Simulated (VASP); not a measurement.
# PtS₂: G0W0 on PBE, by tags set and frequency points

PtS₂, P-3m1 (no. 164), 3 atoms in the cell. PBE, GW; PAW potentials Pt_GW, S_GW (PBE set).

| Tags set | Frequency points | Quasiparticle gap on the mesh (eV) | Gap of the starting point on the mesh (eV) | Quasiparticle gap at the zone centre (eV) | Starting gap at the zone centre (eV) | Correction of the gap between the band edges on the mesh (eV) | Time (s) |
|---|---|---|---|---|---|---|---|
| NOMEGA = 48, OMEGAMAX left out | 48 | 1.74 | 1.19 | 3.26 | 2.60 | 0.55 | 23 |
| NOMEGA = 48, OMEGAMAX = 30 | 48 | 1.77 | 1.19 | 3.29 | 2.60 | 0.58 | 24 |
| NOMEGA = 96, OMEGAMAX left out | 96 | 1.71 | 1.19 | 3.22 | 2.60 | 0.52 | 24 |
| NOMEGA = 96, OMEGAMAX = 30 | 96 | 1.72 | 1.19 | 3.23 | 2.60 | 0.53 | 26 |
| NOMEGA = 96, OMEGAMAX = 20 | 96 | 1.71 | 1.19 | 3.22 | 2.60 | 0.52 | 24 |
| NOMEGA = 96, OMEGAMAX = 60 | 96 | 1.79 | 1.19 | 3.30 | 2.60 | 0.60 | 25 |
| NOMEGA = 200, OMEGAMAX left out | 200 | 1.74 | 1.19 | 3.24 | 2.60 | 0.55 | 31 |
| NOMEGA = 200, OMEGAMAX = 30 | 200 | 1.73 | 1.19 | 3.23 | 2.60 | 0.54 | 31 |

Limits: spin-orbit coupling is left out, which changes the gap somewhat with Pt; the gaps are those between levels on the 3 × 3 × 2 mesh, and the dielectric constant is that of this mesh, not the crystal's own; the mesh is coarse, so gaps may be off by 0.1 eV or more.

## Input of the first row

INCAR.step1:
```
SYSTEM = PtS2
PREC = Accurate ; ENCUT = 300
ISMEAR = 0 ; SIGMA = 0.05
LASPH = .TRUE. ; LREAL = .FALSE.
GGA = PE ; ALGO = Normal
EDIFF = 1E-8 ; NELM = 150
LWAVE = .TRUE. ; LCHARG = .FALSE.
KPAR = 2
```

INCAR.step2, as INCAR.step1 but for:
```
- ALGO = Normal
- NELM = 150
+ ALGO = Exact
+ NELM = 1
+ ISTART = 1
+ NBANDS = 260
+ LOPTICS = .TRUE.
```

INCAR.step3:
```
SYSTEM = PtS2
PREC = Accurate ; ENCUT = 300
ISMEAR = 0 ; SIGMA = 0.05
LASPH = .TRUE. ; LREAL = .FALSE.
GGA = PE ; ALGO = EVGW0
NBANDS = 260 ; NBANDSGW = 15
ENCUTGW = 160 ; NOMEGA = 48
PRECFOCK = Fast ; ISTART = 1
LWAVE = .FALSE. ; LCHARG = .FALSE.
NELMGW = 1 ; KPAR = 2
```

KPOINTS:
```
k-points
0
Gamma
  3 3 2
```

POSCAR:
```
PtS2
1.0
    3.5432000000      0.0000000000      0.0000000000
   -1.7716000000      3.0685012107      0.0000000000
    0.0000000000      0.0000000000      5.0388000000
Pt S
1 2
Direct
    0.0000000000      0.0000000000      0.0000000000
    0.6666666667      0.3333333333      0.7730000000
    0.3333333333      0.6666666667      0.2270000000
```

Commands (each step's output is kept before the next begins):
```
cat potpaw_PBE.64/Pt_GW/POTCAR potpaw_PBE.64/S_GW/POTCAR > POTCAR
cp INCAR.step1 INCAR
mpirun -np 4 vasp_std > vasp.out
cp INCAR.step2 INCAR
mpirun -np 4 vasp_std > vasp.out
cp INCAR.step3 INCAR
mpirun -np 4 vasp_std > vasp.out
```

Changes of the last row against the first:
```
(step 3)
- NOMEGA = 48
+ NOMEGA = 200
+ OMEGAMAX = 30
```

VASP 6.6.1 took 23 s on 4 cores (Intel Xeon 6975P-C (Granite Rapids)), a shared host.
